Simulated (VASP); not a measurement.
# SrAg2 (Imma) in VASP: relaxation of the atoms with r2SCAN

Aim: the relaxation of the atoms of SrAg2 with r2SCAN.

Everything below comes from runs of VASP 6.6.1. Logs are shortened: lines on timing, memory, paths and dates and some standing lists are left out, and cuts for length are marked.

## 1. The cell of the first run

The structure is orthorhombic, space group Imma (No. 74). The conventional cell has a = 4.804 Å, b = 7.689 Å, c = 8.240 Å, α = 90.00°, β = 90.00°, γ = 90.00°. Sr (site symmetry mm2) has 12 Ag at 3.32 to 3.56 Å and 4 Sr at 3.93 to 4.08 Å within 4.4 Å. Ag (site symmetry m) has 4 Ag at 2.75 to 3.08 Å and 6 Sr at 3.32 to 3.56 Å within 3.6 Å.

## 2. Relaxation of the atoms, r2SCAN

The input, POSCAR:

```
SrAg2
1.0
   -2.4018140000      3.8442990000      4.1200310000
    4.8036280000      0.0000000000      0.0000000000
    2.4018140000      3.8442990000     -4.1200310000
Sr Ag
2 4
Direct
    0.3000000000      0.0500000000      0.2000000000
    0.7000000000      0.9500000000      0.8000000000
    0.8900000000      0.3400000000      0.2100000000
    0.2900000000      0.3400000000      0.6100000000
    0.1100000000      0.6600000000      0.7900000000
    0.7100000000      0.6600000000      0.3900000000
```

The input, INCAR.step1:

```
ALGO = Normal
EDIFF = 1E-5
EDIFFG = -0.01
ENCUT = 500
GGA = PE
GGA_COMPAT = F
IBRION = 2
ISMEAR = 0
KPAR = 4
LASPH = T
LCHARG = F
LREAL = F
LWAVE = T
NELM = 120
NELMIN = 4
NSW = 100
PREC = Accurate
SIGMA = 0.0859
```

The input, INCAR.step2:

```
ALGO = Normal
EDIFF = 1E-7
EDIFFG = -0.01
ENCUT = 500
GGA_COMPAT = F
IBRION = 2
ISIF = 2
ISMEAR = 0
ISTART = 1
KPAR = 4
LASPH = T
LCHARG = F
LMIXTAU = T
LREAL = F
LWAVE = F
METAGGA = R2SCAN
NELM = 120
NELMIN = 4
NSW = 60
PREC = Accurate
SIGMA = 0.0859
```

The input, KPOINTS:

```
k-points
0
Gamma
  4 4 4
```

Potentials or basis: VASP PAW PBE potentials, release 64 (Sr_sv, Ag).

Launch:

```bash
$ cat potpaw_PBE.64/Sr_sv/POTCAR potpaw_PBE.64/Ag/POTCAR > POTCAR
$ cp INCAR.step1 INCAR
$ mpirun -np 4 vasp_std > vasp.out
$ cp INCAR.step2 INCAR
$ mpirun -np 4 vasp_std > vasp.out
```

OUTCAR:

```text
EDIFF = 1E-7
   EDIFFG = -0.01
   ENCUT = 500
   IBRION = 2
   ISIF = 2
   ISMEAR = 0
   ISTART = 1
   LASPH = T
   LREAL = F
   METAGGA = R2SCAN
   NELM = 120
   NELMIN = 4
   NSW = 60
   PREC = Accurate

 ion  position               nearest neighbor table
   1  0.300  0.050  0.200-   3 3.32   4 3.32   3 3.34   4 3.34   4 3.34   3 3.34   6 3.45   5 3.45
                             6 3.45   5 3.45   5 3.56   6 3.56   2 3.93   2 3.93   2 4.08   2 4.08
   2  0.700  0.950  0.800-   6 3.32   5 3.32   5 3.34   6 3.34   6 3.34   5 3.34   4 3.45   3 3.45
                             4 3.45   3 3.45   3 3.56   4 3.56   1 3.93   1 3.93   1 4.08   1 4.08
   3  0.890  0.340  0.210-   5 2.75   6 2.82   6 2.82   4 3.08   1 3.32   1 3.34   1 3.34   2 3.45
                             2 3.45   2 3.56
   4  0.290  0.340  0.610-   6 2.75   5 2.82   5 2.82   3 3.08   1 3.32   1 3.34   1 3.34   2 3.45
                             2 3.45   2 3.56
   5  0.110  0.660  0.790-   3 2.75   4 2.82   4 2.82   6 3.08   2 3.32   2 3.34   2 3.34   1 3.45
                             1 3.45   1 3.56
   6  0.710  0.660  0.390-   4 2.75   3 2.82   3 2.82   5 3.08   2 3.32   2 3.34   2 3.34   1 3.45
                             1 3.45   1 3.56

  LATTYP: Found a body centered orthorhombic cell.
 ALAT       =     4.8036280000
 B/A-ratio  =     1.6005814772
 C/A-ratio  =     1.7153830397

  Lattice vectors:

 A1 = (  -2.4018140000,   3.8442990000,   4.1200310000)
 A2 = (   2.4018140000,  -3.8442990000,   4.1200310000)
 A3 = (   2.4018140000,   3.8442990000,  -4.1200310000)

Analysis of symmetry for initial positions (statically):
=====================================================================
 Subroutine PRICEL returns:
 Original cell was already a primitive cell.

 Routine SETGRP: Setting up the symmetry group for a
 body centered orthorhombic supercell.

 Subroutine GETGRP returns: Found  8 space group operations
 (whereof  4 operations were pure point group operations)
 out of a pool of  8 trial point group operations.

The static configuration has the point symmetry C_2h.
 The point group associated with its full space group is D_2h.

Analysis of symmetry for dynamics (positions and initial velocities):
=====================================================================
 Subroutine PRICEL returns:
 Original cell was already a primitive cell.

 Routine SETGRP: Setting up the symmetry group for a
 body centered orthorhombic supercell.

 Subroutine GETGRP returns: Found  8 space group operations
 (whereof  4 operations were pure point group operations)
 out of a pool of  8 trial point group operations.

The dynamic configuration has the point symmetry C_2h.
 The point group associated with its full space group is D_2h.

 Subroutine INISYM returns: Found  8 space group operations
 (whereof  4 operations are pure point group operations),
 and found     1 'primitive' translations
[... 92 lines left out ...]
   LSORBIT =      F    spin-orbit coupling
   LASPH  =      T    aspherical Exc in radial PAW
   ENCUT  =  500.0 eV  36.75 Ry    6.06 a.u.  11.17  8.76 11.17*2*pi/ulx,y,z
   NELM   =    120;   NELMIN=  4; NELMDL=  0     # of ELM steps
   EDIFF  = 0.1E-06   stopping-criterion for ELM
   LREAL  =      F    real-space projection
   EDIFFG = -.1E-01   stopping-criterion for IOM
   NSW    =     60    number of steps for IOM
   IBRION =      2    ionic relax: 0-MD 1-quasi-New 2-CG
   NFREE  =      1    steps in history (QN), initial steepest desc. (CG)
   ISIF   =      2    stress and relaxation
   ISYM   =      2    0-nonsym 1-usesym 2-fastsym
   POTIM  = 0.5000    time-step for ionic-motion
   TEBEG  =    0.0;   TEEND  =   0.0 temperature during run
   PSTRESS=    0.0 pullay stress
   NELECT =      64.0000    total number of electrons
   NUPDOWN=      -1.0000    fix difference up-down
   EMIN   =  10.00;   EMAX   =-10.00  energy-range for DOS
   EFERMI =   0.00;   METHOD = LEGACY
   ISMEAR =     0;   SIGMA  =   0.09  broadening in eV -4-tet -1-fermi 0-gaus
   EFERMI_NEDOS =   21; number of points for ismear=-14 and -15
   IALGO  =     38    algorithm
   IMIX   =      4    mixing-type and parameters
     AMIX     =   0.40;   BMIX     =  1.00
     AMIX_MAG =   1.60;   BMIX_MAG =  1.00
  volume/ion in A,a.u.               =      25.36       171.14
  Fermi-wavevector in a.u.,A,eV,Ry     =   1.226580  2.317900 20.469939  1.504498
  Thomas-Fermi vector in A             =   2.361575
   LORBIT       =      0    0 simple, 1 ext, 2 COOP (PROOUT), +10 PAW based schemes
   METAGGA = R2SCAN    functional components
   LHFCALC =     F    Hartree Fock is set to
   AEXX    =    0.0000 exact exchange contribution
   IVDW    =     0    specifies the selected vdW correction
   LEPSILON=     F    determine dielectric tensor
   LRPA    =     F    only Hartree local field effects (RPA)
 conjugate gradient relaxation of ions
 non-spin polarized calculation
 Gauss-broadening in eV      SIGMA  =   0.09
  energy-cutoff  :      500.00
  volume of cell :      152.17
 maximum number of plane-waves:      3878
 NGX is ok and might be reduce to    48
   NGX = 23   NGY = 17   NGZ = 23

--------------------------------------- Ionic step        1  -------------------------------------------

 number of electron      64.0000000 magnetization

 Free energy of the ion-electron system (eV)
  ---------------------------------------------------
  ext. energy  EPLUGINS =         0.00000000
  ---------------------------------------------------
  free energy    TOTEN  =      -117.33447563 eV

  energy without entropy =     -117.32684221  energy(sigma->0) =     -117.33065892

------------------------ aborting loop because EDIFF is reached ----------------------------------------

  FORCE on cell =-STRESS in cart. coord.  units (eV):
  Direction    XX          YY          ZZ          XY          YZ          ZX
  --------------------------------------------------------------------------------------
  -------------------------------------------------------------------------------------
  Total        0.3291114      0.0275493      0.7288325      0.0000000      0.0000000      0.0000000
  in kB        3.4652652      0.2900710      7.6739916      0.0000000      0.0000000      0.0000000
  external PRESSURE =       3.8097759 kB  Pullay stress =       0.0000000 kB
[... 187 lines left out ...]
--------------------------------------- Ionic step        6  -------------------------------------------

 number of electron      64.0000000 magnetization

 Free energy of the ion-electron system (eV)
  ---------------------------------------------------
  ext. energy  EPLUGINS =         0.00000000
  ---------------------------------------------------
  free energy    TOTEN  =      -117.36618131 eV

  energy without entropy =     -117.36004643  energy(sigma->0) =     -117.36311387

 E-fermi :   5.1065     XC(G=0): -10.5929

 val. band max:        4.9428981811   @ k =   0.5000   0.2500  -0.0000
 cond. band min:       5.1150206822   @ k =  -0.2500   0.2500   0.0000
 fundamental gap:      0.1721225011
 Fermi energy:         5.1065160079

 k-point     1 :       0.0000    0.0000    0.0000
  band No.  band energies     occupation
      1     -32.1519      2.00000
      2     -32.1292      2.00000
      3     -13.7000      2.00000
      4     -13.6013      2.00000
      5     -13.5374      2.00000
      6     -13.5277      2.00000
[... 760 lines left out ...]
  FREE ENERGIE OF THE ION-ELECTRON SYSTEM (eV)
  ---------------------------------------------------
  free  energy   TOTEN  =      -117.3661813122 eV

  energy  without entropy=     -117.3600464325  energy(sigma->0) =     -117.36311387

 reached required accuracy - stopping structural energy minimisation
```

It took 30 min on 4 MPI ranks of AMD EPYC 7R43 (Zen 3), shared host; peak memory 0.32 GiB.

Results:

```
Free energy                  : -117.3662 eV
Energy gained by relaxing    : 5.3 meV/atom
Ionic steps                  : 6
Pressure after relaxing      : 0.4 GPa
Largest force after relaxing : 0.009 eV/Å
Band gap on the k mesh       : zero (bands 32 and 33 overlap by 1.24 eV)
```

Forces in eV/Å, atoms in the order of the input:
```
Sr   0.000  0.000  0.009
Sr   0.000  0.000 -0.009
Ag   0.000  0.006  0.006
Ag   0.000 -0.006  0.006
Ag   0.000 -0.006 -0.006
Ag   0.000  0.006 -0.006
```

Step by step:
```
step  energy change (eV)  largest force (eV/Å)  pressure (GPa)
   1              0.0000                0.2529            0.38
   2             -0.0147                0.1750            0.35
   3             -0.0301                0.0688            0.38
   4             -0.0305                0.0510            0.37
   5             -0.0313                0.0326            0.37
   6             -0.0317                0.0095            0.37
```

Final structure:
```yaml
crystal:
  lattice:
    - [-2.40181, 3.84430, 4.12003]
    - [4.80363, 0.00000, 0.00000]
    - [2.40181, 3.84430, -4.12003]
  atoms:
    - { symbol: Sr, position: [0.29426, 0.04426, 0.20574] }
    - { symbol: Sr, position: [0.70574, 0.95574, 0.79426] }
    - { symbol: Ag, position: [0.89101, 0.33665, 0.21770] }
    - { symbol: Ag, position: [0.28230, 0.33665, 0.60899] }
    - { symbol: Ag, position: [0.10899, 0.66335, 0.78230] }
    - { symbol: Ag, position: [0.71770, 0.66335, 0.39101] }
```

Levels at points of the mesh, in eV from the Fermi level:
```csv
k point,band 29,band 30,band 31,band 32,band 33,band 34,band 35,band 36
"(0.00, 0.00, 0.00)",-3.91,-1.89,-0.67,0.42,0.47,0.82,1.13,1.61
"(0.50, 0.00, 0.00)",-3.92,-3.89,-0.31,0.39,0.75,1.11,1.90,2.08
"(0.00, 0.50, 0.00)",-3.33,-2.84,-2.11,-0.53,0.47,0.49,1.07,1.17
"(0.50, 0.50, 0.00)",-3.16,-3.16,-1.33,-1.33,0.13,0.13,1.76,1.76
"(0.50, 0.00, 0.50)",-3.25,-3.18,-2.72,-1.69,1.25,1.87,3.29,3.39
```

Caveat: the k points lie up to 0.38 Å⁻¹ apart, too coarse for converged energies and pressures of a metal; the PAW data sets were made with another functional, which shifts forces and pressure a little.

The gap in the log of VASP goes by the Fermi energy; the results here count the filled bands.